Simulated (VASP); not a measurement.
# MoS2: formation energy of a point defect, part 2 of 3

Aim: the formation energy and local structure of a point defect in MoS2. The start is a cell from a database of measured crystal structures.

VASP 6.6.1, plane waves and PAW; the level of theory is named at each step.

So far. Step 3 (Going on with the relaxation): The run ended after 8 ionic steps, 0.003 eV below its first step, once forces and stress met EDIFFG = -0.02. The relaxed cell has a = 3.185, c = 19.177 Å (conventional setting).

### Step 4. Relax the host again, on a new basis

Level of this step: r2SCAN, no spin polarisation; plane waves and PAW (Mo, S) (VASP).

The volume changed by more than 5 %, so the plane waves of the start no longer fit; a second relaxation removes that error.

File INCAR:

```
SYSTEM = MoS2
PREC = Accurate
ENCUT = 350
EDIFF = 1E-06
NELM = 120
ISMEAR = 0
SIGMA = 0.05
LREAL = .FALSE.
ALGO = Normal
METAGGA = R2SCAN
LASPH = .TRUE.
NBANDS = 15
LORBIT = 11
LWAVE = .FALSE.
LCHARG = .FALSE.
KPAR = 4
IBRION = 2
NSW = 30
ISIF = 3
EDIFFG = -0.02
POTIM = 0.4
```

File POSCAR:

```
MoS2
1.0
    1.5926549048      0.9195197380      6.3924815780
   -1.5926549048      0.9195197380      6.3924815780
    0.0000000000     -1.8390394760      6.3924815780
Mo S
1 2
Direct
    0.0001046192      0.0001046192      0.0001046192
    0.4145352396      0.4145352396      0.4145352396
    0.2523601412      0.2523601412      0.2523601412
```

File KPOINTS:

```
Automatic mesh
0
Gamma
7 7 7
0 0 0
```

Potentials, in the order of the species: Mo and S (PBE family, release 64).

On the command line:

```console
> mpirun -np 4 vasp_std
```

Log:

```text
[... set-up lines as in an earlier step ...]
 entering main loop
       N       E                     dE             d eps       ncg     rms          rms(c)
DAV:   1     0.352778794537E+02    0.35278E+02   -0.64323E+03  1368   0.770E+02
DAV:   2    -0.455723602284E+02   -0.80850E+02   -0.76230E+02  1734   0.185E+02
DAV:   3    -0.494403306081E+02   -0.38680E+01   -0.38485E+01  1684   0.430E+01
DAV:   4    -0.494811803919E+02   -0.40850E-01   -0.40835E-01  1810   0.488E+00
DAV:   5    -0.494819707976E+02   -0.79041E-03   -0.79033E-03  1775   0.656E-01    0.259E+01
DAV:   6    -0.453800997774E+02    0.41019E+01   -0.65447E+00  1649   0.202E+01    0.103E+01
DAV:   7    -0.450720720738E+02    0.30803E+00   -0.20181E+00  1551   0.144E+01    0.784E+00
DAV:   8    -0.449815171061E+02    0.90555E-01   -0.25297E-01  1740   0.451E+00    0.843E-01
DAV:   9    -0.449865563674E+02   -0.50393E-02   -0.23871E-02  1754   0.130E+00    0.442E-01
DAV:  10    -0.449863501659E+02    0.20620E-03   -0.15369E-03  1726   0.274E-01    0.135E-01
DAV:  11    -0.449863478793E+02    0.22866E-05   -0.40276E-04  1847   0.131E-01    0.528E-02
DAV:  12    -0.449863741755E+02   -0.26296E-04   -0.24271E-05  1635   0.424E-02    0.310E-02
DAV:  13    -0.449863786325E+02   -0.44570E-05   -0.68394E-06  1782   0.210E-02    0.104E-02
DAV:  14    -0.449863790633E+02   -0.43079E-06   -0.79013E-07  1416   0.811E-03
   1 F= -.44986379E+02 E0= -.44986379E+02  d E =-.449864E+02
 curvature:   0.00 expect dE= 0.000E+00 dE for cont linesearch  0.000E+00
 trial: gam= 0.00000 g(F)=  0.154E-04 g(S)=  0.174E-04 ort = 0.000E+00 (trialstep = 0.100E+01)
 search vector abs. value=  0.328E-04
 reached required accuracy - stopping structural energy minimisation
```

Run time: 3.1 min. Hardware: 4 MPI ranks of AMD EPYC 7R13 (Zen 3), shared host; peak memory 0.99 GiB.

Parts of OUTCAR (step 4):

```text
  LATTYP: Found a trigonal (rhomboedric) cell.
 ALAT       =     6.6517581826
 COS(alpha) =     0.8853430309

The static configuration has the point symmetry C_3v.

 Found     44 irreducible k-points:

   ENCUT  =  350.0 eV  25.72 Ry    5.07 a.u.  10.15 10.15 10.15*2*pi/ulx,y,z

   NELECT =      18.0000    total number of electrons

 E-fermi :   5.2724

 k-point     1 :       0.0000    0.0000    0.0000
  band No.  band energies     occupation
    ...
      5       1.6844      2.00000
      6       2.8390      2.00000
      7       2.8390      2.00000
      8       3.6510      2.00000
      9       4.1040      2.00000
     10       7.3925      0.00000
     11       7.3925      0.00000
     12       7.7033      0.00000
     13       7.7033      0.00000
     14      11.3454      0.00000
    ...

 k-point     2 :       0.1429   -0.0000    0.0000
  band No.  band energies     occupation
    ...
      5       1.8902      2.00000
      6       2.0031      2.00000
      7       2.3932      2.00000
      8       3.8239      2.00000
      9       4.0993      2.00000
     10       6.9421      0.00000
     11       7.3625      0.00000
     12       7.3978      0.00000
     13       7.8519      0.00000
     14      12.5155      0.00000
    ...

  Total       -0.0003494     -0.0003494      0.0367692     -0.0000000      0.0000000      0.0000000
  in kB       -0.0099653     -0.0099653      1.0487962     -0.0000000      0.0000000      0.0000000
  external PRESSURE =       0.3429552 kB  Pullay stress =       0.0000000 kB

 POSITION                                       TOTAL-FORCE (eV/Angst)
 -----------------------------------------------------------------------------------
      0.00000      0.00000      0.00201         0.000000     -0.000000     -0.001131
      0.00000      0.00000      7.94973         0.000000     -0.000000     -0.013513
      0.00000      0.00000      4.83962         0.000000      0.000000      0.014644
 -----------------------------------------------------------------------------------
    total drift:                               -0.000000      0.000000      0.000123

  FREE ENERGIE OF THE ION-ELECTRON SYSTEM (eV)
  ---------------------------------------------------
  free  energy   TOTEN  =       -44.9863790633 eV

  energy  without entropy=      -44.9863790633  energy(sigma->0) =      -44.98637906

[... 6 parts as in an earlier step ...]

[... 7 further parts left out ...]
```

Little changed from the start: no atom moved by 0.005 Å and no cell edge by 0.1 %.

This step gave:

| Property | Result |
| --- | --- |
| electronic cycles | 14 |

The start already met the threshold, so nothing moved.

### Step 5. Screening in the host

This step: PBE, no spin polarisation; plane waves and PAW (Mo, S) (VASP 6.6.1).

Charged cells interact with their images through the host's screening, so the correction needs its dielectric constant.

File INCAR:

```
SYSTEM = MoS2
PREC = Accurate
ENCUT = 300
EDIFF = 1E-08
NELM = 120
ISMEAR = 0
SIGMA = 0.05
LREAL = .FALSE.
ALGO = Normal
GGA = PE
NBANDS = 15
LASPH = .TRUE.
LWAVE = .FALSE.
LCHARG = .FALSE.
KPAR = 4
LEPSILON = .TRUE.
IBRION = 8
NSW = 1
```

POSCAR is that of step 4.

File KPOINTS:

```
Automatic mesh
0
Gamma
8 8 8
0 0 0
```

On the command line:

```console
> mpirun -np 4 vasp_std
```

Log:

```text
[banner, memory and clock lines left out]
running    4 mpi-ranks, on    1 nodes
 distrk:  each k-point on    1 cores,    4 groups
 distr:  one band on    1 cores,    1 groups

 POSCAR found type information on POSCAR MoS
 POSCAR found :  2 types and       3 ions
 LDA part: xc-table for (Slater+PW92), standard interpolation
 POSCAR, INCAR and KPOINTS ok, starting setup
 FFT: planning ... GRIDC
 FFT: planning ... GRID_SOFT
 FFT: planning ... GRID
 WAVECAR not read
 entering main loop
       N       E                     dE             d eps       ncg     rms          rms(c)
DAV:   1     0.493758627429E+02    0.49376E+02   -0.58877E+03  2109   0.658E+02
DAV:   2    -0.202478273530E+02   -0.69624E+02   -0.65302E+02  2587   0.165E+02
DAV:   3    -0.233071680310E+02   -0.30593E+01   -0.30452E+01  2447   0.372E+01
DAV:   4    -0.233420701673E+02   -0.34902E-01   -0.34893E-01  2699   0.431E+00
DAV:   5    -0.233427984768E+02   -0.72831E-03   -0.72827E-03  2503   0.600E-01    0.262E+01
DAV:   6    -0.221741460797E+02    0.11687E+01   -0.47587E+00  2349   0.163E+01    0.908E+00
DAV:   7    -0.219117901512E+02    0.26236E+00   -0.18425E+00  2303   0.124E+01    0.740E+00
DAV:   8    -0.217701737919E+02    0.14162E+00   -0.24612E-01  2440   0.417E+00    0.145E+00
DAV:   9    -0.217711464391E+02   -0.97265E-03   -0.31990E-02  2566   0.128E+00    0.472E-01
DAV:  10    -0.217702699805E+02    0.87646E-03   -0.53739E-03  2378   0.539E-01    0.830E-02
DAV:  11    -0.217702280851E+02    0.41895E-04   -0.55617E-04  2622   0.208E-01    0.335E-02
DAV:  12    -0.217702360432E+02   -0.79581E-05   -0.35541E-05  2503   0.431E-02    0.192E-02
DAV:  13    -0.217702596232E+02   -0.23580E-04   -0.37475E-05  2370   0.389E-02    0.140E-02
DAV:  14    -0.217702589135E+02    0.70967E-06   -0.20432E-06  2846   0.112E-02    0.502E-03
DAV:  15    -0.217702592043E+02   -0.29076E-06   -0.45579E-07  2447   0.443E-03    0.391E-03
DAV:  16    -0.217702590588E+02    0.14541E-06   -0.13370E-07  2685   0.247E-03    0.191E-03
DAV:  17    -0.217702590709E+02   -0.12050E-07   -0.11890E-08  2053   0.815E-04    0.841E-04
DAV:  18    -0.217702590706E+02    0.33867E-09   -0.67522E-09  1878   0.550E-04
   1 F= -.21770259E+02 E0= -.21770259E+02  d E =-.417472E-12
 Linear response reoptimize wavefunctions to high precision
DAV:   1    -0.217702590764E+02   -0.58606E-08   -0.11343E-09  2054   0.282E-04
DAV:   2    -0.217702590764E+02    0.23647E-10   -0.10363E-10  1395   0.770E-05
 Linear response G [H, r] |phi>, progress :
  Direction:   1
       N       E                     dE             d eps       ncg     rms
RMM:   1    -0.960817213332E+02   -0.96082E+02   -0.14194E+02  5019   0.712E+01
RMM:   2    -0.780571248579E+02    0.18025E+02   -0.67561E+00  3162   0.181E+01
RMM:   3    -0.781108415099E+02   -0.53717E-01   -0.12247E-01  3212   0.209E+00
RMM:   4    -0.781129265074E+02   -0.20850E-02   -0.27499E-03  3275   0.353E-01
RMM:   5    -0.781130197590E+02   -0.93252E-04   -0.63109E-05  3315   0.632E-02
RMM:   6    -0.781130276468E+02   -0.78878E-05    0.67508E-06  3334   0.127E-02
RMM:   7    -0.781130286684E+02   -0.10216E-05    0.25229E-06  3349   0.249E-03
RMM:   8    -0.781130288837E+02   -0.21533E-06    0.18035E-06  3264   0.534E-04
RMM:   9    -0.781130289624E+02   -0.78683E-07    0.26823E-06  2731   0.139E-04
RMM:  10    -0.781130290125E+02   -0.50104E-07   -0.11035E-06  1964   0.639E-05
RMM:  11    -0.781130290279E+02   -0.15472E-07   -0.10146E-06  1846   0.561E-05
RMM:  12    -0.781130290268E+02    0.11924E-08    0.21330E-07  1526   0.559E-05
RMM:  13    -0.781130290259E+02    0.83537E-09   -0.35797E-07  1249   0.560E-05
RMM:  14    -0.781130290256E+02    0.29587E-09   -0.55980E-07  1132   0.558E-05
 Linear response G [H, r] |phi>, progress :
  Direction:   2
       N       E                     dE             d eps       ncg     rms
RMM:   1    -0.931707607745E+02   -0.93171E+02   -0.11071E+02  4994   0.712E+01
RMM:   2    -0.762938502405E+02    0.16877E+02   -0.68468E+00  3197   0.183E+01
RMM:   3    -0.763545302596E+02   -0.60680E-01   -0.12143E-01  3243   0.211E+00
RMM:   4    -0.763566579611E+02   -0.21277E-02   -0.30334E-03  3296   0.356E-01
RMM:   5    -0.763567308580E+02   -0.72897E-04   -0.13622E-04  3353   0.634E-02
RMM:   6    -0.763567328798E+02   -0.20218E-05   -0.81574E-06  3364   0.128E-02
RMM:   7    -0.763567327597E+02    0.12014E-06   -0.14437E-06  3363   0.252E-03
RMM:   8    -0.763567326868E+02    0.72887E-07   -0.95558E-07  3311   0.547E-04
RMM:   9    -0.763567327513E+02   -0.64569E-07   -0.38525E-06  2744   0.139E-04
RMM:  10    -0.763567327460E+02    0.53913E-08    0.37052E-06  2000   0.645E-05
RMM:  11    -0.763567327450E+02    0.97972E-09    0.22603E-06  1832   0.571E-05
RMM:  12    -0.763567327502E+02   -0.52419E-08    0.27875E-06  1567   0.567E-05
RMM:  13    -0.763567327497E+02    0.53028E-09    0.22312E-06  1333   0.570E-05
RMM:  14    -0.763567327492E+02    0.50954E-09    0.19273E-06  1245   0.568E-05
 Linear response G [H, r] |phi>, progress :
  Direction:   3
       N       E                     dE             d eps       ncg     rms
RMM:   1    -0.918743562939E+02   -0.91874E+02   -0.62911E+01  4938   0.724E+01
RMM:   2    -0.779813481971E+02    0.13893E+02   -0.62235E+00  3281   0.173E+01
RMM:   3    -0.780540741668E+02   -0.72726E-01   -0.12013E-01  3272   0.209E+00
RMM:   4    -0.780566974563E+02   -0.26233E-02   -0.32590E-03  3322   0.358E-01
RMM:   5    -0.780567720548E+02   -0.74598E-04   -0.12776E-04  3364   0.651E-02
RMM:   6    -0.780567766764E+02   -0.46216E-05   -0.62515E-06  3345   0.134E-02
RMM:   7    -0.780567767115E+02   -0.35111E-07    0.32900E-08  3375   0.264E-03
RMM:   8    -0.780567766734E+02    0.38100E-07   -0.54642E-07  3260   0.565E-04
RMM:   9    -0.780567766785E+02   -0.50679E-08   -0.55615E-06  2711   0.145E-04
RMM:  10    -0.780567767571E+02   -0.78649E-07   -0.60855E-07  1973   0.694E-05
RMM:  11    -0.780567767276E+02    0.29547E-07    0.23346E-07  1772   0.607E-05
RMM:  12    -0.780567767316E+02   -0.40636E-08    0.20219E-06  1430   0.600E-05
RMM:  13    -0.780567767298E+02    0.18369E-08    0.26906E-06  1277   0.601E-05
RMM:  14    -0.780567767339E+02   -0.41219E-08    0.18523E-06  1190   0.599E-05
 Linear response to external field (no local field effect), progress :
  Direction:   1
       N       E                     dE             d eps       ncg     rms          rms(c)
RMM:   1    -0.221770683474E+01   -0.22177E+01   -0.13866E+01  4040   0.657E+00
RMM:   2    -0.228335315956E+01   -0.65646E-01   -0.67287E-02  3185   0.120E+00
RMM:   3    -0.228500658184E+01   -0.16534E-02   -0.16216E-03  3273   0.174E-01
RMM:   4    -0.228504823430E+01   -0.41652E-04   -0.64178E-05  3307   0.322E-02
[...]
RMM:   4    -0.119633221097E+00    0.20325E-03   -0.41577E-04 12391   0.123E-01    0.123E-02
RMM:   5    -0.119668149925E+00   -0.34929E-04   -0.36878E-06 13367   0.129E-02    0.255E-03
RMM:   6    -0.119672474937E+00   -0.43250E-05   -0.15244E-07 13276   0.243E-03    0.708E-04
RMM:   7    -0.119671550859E+00    0.92408E-06   -0.34710E-08 13355   0.554E-04    0.336E-04
RMM:   8    -0.119670182524E+00    0.13683E-05    0.57293E-09 13349   0.380E-04    0.692E-05
RMM:   9    -0.119669886130E+00    0.29639E-06    0.14924E-08 14159   0.941E-05    0.265E-05
RMM:  10    -0.119669880426E+00    0.57046E-08   -0.96345E-09 13149   0.394E-05    0.399E-06
 first order change of Fermi-energy   0.85304E-04
 force on displaced ion       1 direction 1 : -20.252  -0.014  -0.000
 Born effective charge ion    1 direction 1 :  -1.055   0.000   0.000
 Linear response progress:
  Degree of freedom:   2/  6
       N       E                     dE             d eps       ncg     rms          rms(c)
RMM:   1    -0.158612892967E+00   -0.15861E+00   -0.14271E-01  4081   0.196E+00
RMM:   2    -0.143149796014E+00    0.15463E-01   -0.53601E-03  3038   0.489E-01    0.185E-01
RMM:   3    -0.142267051157E+00    0.88274E-03   -0.62517E-04  3180   0.141E-01    0.114E-01
RMM:   4    -0.142102956490E+00    0.16409E-03   -0.22038E-04  3141   0.870E-02    0.581E-02
RMM:   5    -0.142198909839E+00   -0.95953E-04   -0.81159E-05  3138   0.543E-02    0.143E-02
RMM:   6    -0.142243557618E+00   -0.44648E-04   -0.37661E-06  3319   0.114E-02    0.174E-03
RMM:   7    -0.142245580869E+00   -0.20233E-05   -0.78936E-08  3379   0.154E-03    0.143E-03
RMM:   8    -0.142245855900E+00   -0.27503E-06    0.11282E-08  3345   0.701E-04    0.582E-04
RMM:   9    -0.142247044204E+00   -0.11883E-05   -0.10163E-08  3323   0.439E-04    0.116E-04
RMM:  10    -0.142247635690E+00   -0.59149E-06   -0.49135E-08  3370   0.162E-04    0.663E-05
RMM:  11    -0.142247481960E+00    0.15373E-06   -0.54673E-08  3331   0.594E-05    0.240E-05
RMM:  12    -0.142247526823E+00   -0.44863E-07   -0.18592E-08  3414   0.230E-05    0.485E-06
RMM:  13    -0.142247523386E+00    0.34368E-08   -0.10888E-08  3452   0.682E-06    0.274E-06
 first order change of Fermi-energy   0.46597E-01
 force on displaced ion       1 direction 3 :   0.000   0.000 -30.226
 Born effective charge ion    1 direction 3 :   0.000   0.000  -0.504
 Linear response progress:
  Degree of freedom:   3/  6
       N       E                     dE             d eps       ncg     rms          rms(c)
RMM:   1    -0.944387104619E-01   -0.94439E-01    0.73628E-03 17969   0.206E+00
RMM:   2    -0.933105120083E-01    0.11282E-02   -0.16959E-03 12087   0.306E-01    0.127E-01
RMM:   3    -0.935674308303E-01   -0.25692E-03   -0.76498E-05 12745   0.510E-02    0.739E-02
RMM:   4    -0.939135920726E-01   -0.34616E-03   -0.60265E-05 12657   0.399E-02    0.126E-02
RMM:   5    -0.938474097067E-01    0.66182E-04   -0.20708E-06 13163   0.100E-02    0.396E-03
RMM:   6    -0.938382439158E-01    0.91658E-05    0.14345E-10 13610   0.183E-03    0.246E-03
RMM:   7    -0.938482434345E-01   -0.99995E-05   -0.29172E-07 12517   0.124E-03    0.433E-04
RMM:   8    -0.938461874479E-01    0.20560E-05    0.69478E-09 13579   0.269E-04    0.241E-04
RMM:   9    -0.938453179348E-01    0.86951E-06    0.11385E-07 13230   0.844E-05    0.164E-04
RMM:  10    -0.938448544228E-01    0.46351E-06   -0.17139E-08 13056   0.662E-05    0.827E-06
RMM:  11    -0.938448582593E-01   -0.38364E-08    0.98843E-10 14254   0.105E-05    0.351E-06
 first order change of Fermi-energy  -0.31340E-04
 force on displaced ion       2 direction 1 :  -9.755  -0.002   0.000
 Born effective charge ion    2 direction 1 :   0.527   0.003   0.000
 Linear response progress:
  Degree of freedom:   4/  6
       N       E                     dE             d eps       ncg     rms          rms(c)
RMM:   1    -0.136888080401E+00   -0.13689E+00    0.21202E-02  4335   0.212E+00
RMM:   2    -0.133767879929E+00    0.31202E-02   -0.22178E-03  3046   0.338E-01    0.354E-01
RMM:   3    -0.133695326590E+00    0.72553E-04   -0.34159E-04  3267   0.102E-01    0.274E-01
RMM:   4    -0.133782306124E+00   -0.86980E-04   -0.18695E-04  3248   0.639E-02    0.107E-01
RMM:   5    -0.133860283745E+00   -0.77978E-04   -0.60879E-05  3239   0.430E-02    0.120E-02
RMM:   6    -0.133857434170E+00    0.28496E-05   -0.14868E-06  3338   0.767E-03    0.452E-03
RMM:   7    -0.133852737794E+00    0.46964E-05   -0.29268E-07  3311   0.326E-03    0.158E-03
RMM:   8    -0.133853933165E+00   -0.11954E-05   -0.13714E-08  3347   0.713E-04    0.713E-04
RMM:   9    -0.133854988881E+00   -0.10557E-05   -0.75755E-09  3285   0.346E-04    0.827E-05
RMM:  10    -0.133854931336E+00    0.57545E-07   -0.52675E-09  3299   0.124E-04    0.530E-05
RMM:  11    -0.133854944455E+00   -0.13120E-07   -0.35444E-08  3429   0.341E-05    0.225E-05
RMM:  12    -0.133854994664E+00   -0.50208E-07   -0.11120E-08  3135   0.290E-05    0.241E-06
RMM:  13    -0.133854997924E+00   -0.32605E-08    0.36598E-10  3571   0.597E-06    0.109E-06
 first order change of Fermi-energy   0.18024E+01
 force on displaced ion       2 direction 3 :   0.000   0.000 -17.341
 Born effective charge ion    2 direction 3 :   0.000   0.000   0.238
 Linear response progress:
  Degree of freedom:   5/  6
       N       E                     dE             d eps       ncg     rms          rms(c)
RMM:   1    -0.944419822098E-01   -0.94442E-01    0.73110E-03 17948   0.206E+00
RMM:   2    -0.933062225551E-01    0.11358E-02   -0.16916E-03 12131   0.306E-01    0.127E-01
RMM:   3    -0.935663465517E-01   -0.26012E-03   -0.73418E-05 12730   0.513E-02    0.739E-02
RMM:   4    -0.939144660143E-01   -0.34812E-03   -0.63944E-05 12627   0.401E-02    0.126E-02
RMM:   5    -0.938457743267E-01    0.68692E-04   -0.41889E-06 13166   0.102E-02    0.392E-03
RMM:   6    -0.938370938542E-01    0.86805E-05   -0.92924E-08 13612   0.179E-03    0.247E-03
RMM:   7    -0.938472356394E-01   -0.10142E-04    0.14223E-07 12515   0.126E-03    0.425E-04
RMM:   8    -0.938450226155E-01    0.22130E-05    0.58018E-08 13575   0.274E-04    0.239E-04
RMM:   9    -0.938442423088E-01    0.78031E-06    0.11766E-07 13291   0.785E-05    0.158E-04
RMM:  10    -0.938437848726E-01    0.45744E-06   -0.52469E-08 13089   0.628E-05    0.705E-06
RMM:  11    -0.938437862181E-01   -0.13454E-08   -0.17823E-08 14288   0.101E-05    0.332E-06
 first order change of Fermi-energy  -0.52109E-05
 force on displaced ion       3 direction 1 :  -9.754  -0.001  -0.000
 Born effective charge ion    3 direction 1 :   0.535   0.003  -0.000
 Linear response progress:
  Degree of freedom:   6/  6
       N       E                     dE             d eps       ncg     rms          rms(c)
RMM:   1    -0.136953026900E+00   -0.13695E+00    0.20863E-02  4337   0.212E+00
RMM:   2    -0.133775024682E+00    0.31780E-02   -0.22463E-03  3043   0.340E-01    0.354E-01
RMM:   3    -0.133702548943E+00    0.72476E-04   -0.33581E-04  3251   0.102E-01    0.274E-01
RMM:   4    -0.133789704098E+00   -0.87155E-04   -0.18678E-04  3235   0.638E-02    0.108E-01
RMM:   5    -0.133867981269E+00   -0.78277E-04   -0.59923E-05  3245   0.429E-02    0.121E-02
RMM:   6    -0.133865360516E+00    0.26208E-05   -0.13974E-06  3334   0.764E-03    0.454E-03
RMM:   7    -0.133860690470E+00    0.46700E-05   -0.38149E-07  3296   0.327E-03    0.157E-03
RMM:   8    -0.133861971659E+00   -0.12812E-05   -0.85233E-09  3344   0.745E-04    0.670E-04
RMM:   9    -0.133862963162E+00   -0.99150E-06    0.64234E-09  3290   0.333E-04    0.823E-05
RMM:  10    -0.133862912317E+00    0.50845E-07    0.20369E-08  3257   0.129E-04    0.541E-05
RMM:  11    -0.133862929086E+00   -0.16770E-07    0.27845E-08  3438   0.321E-05    0.229E-05
RMM:  12    -0.133862981861E+00   -0.52775E-07    0.11260E-08  3129   0.304E-05    0.286E-06
RMM:  13    -0.133862983361E+00   -0.14998E-08    0.12758E-08  3536   0.591E-06    0.105E-06
 first order change of Fermi-energy  -0.18486E+01
 force on displaced ion       3 direction 3 :   0.000   0.000 -17.410
 Born effective charge ion    3 direction 3 :   0.000   0.000   0.279
 Born effective charges drift removed
 Linear response finished
```

Elapsed: 31 min, on 4 MPI ranks; peak memory 2 GiB.

(Continued in part 3 of 3.)

[Lines on the potential files, build, host, timing and source positions are cut from VASP's logs without a mark.]

[Logs are printed without paths, hosts, clocks, repeated set-up lines and the standing remarks that a program may print on its own settings, such as how far it seeks lower states.]

[Hosts, paths, dates, database ids (printed as entryN), source tags and the programs' standing remarks are cut or masked in the printed files.]

[In band tables of VASP the shares of atoms and orbitals are scaled to a sum of 1 inside the atoms' spheres.]

[Runs that stopped without an error message from VASP are left out.]
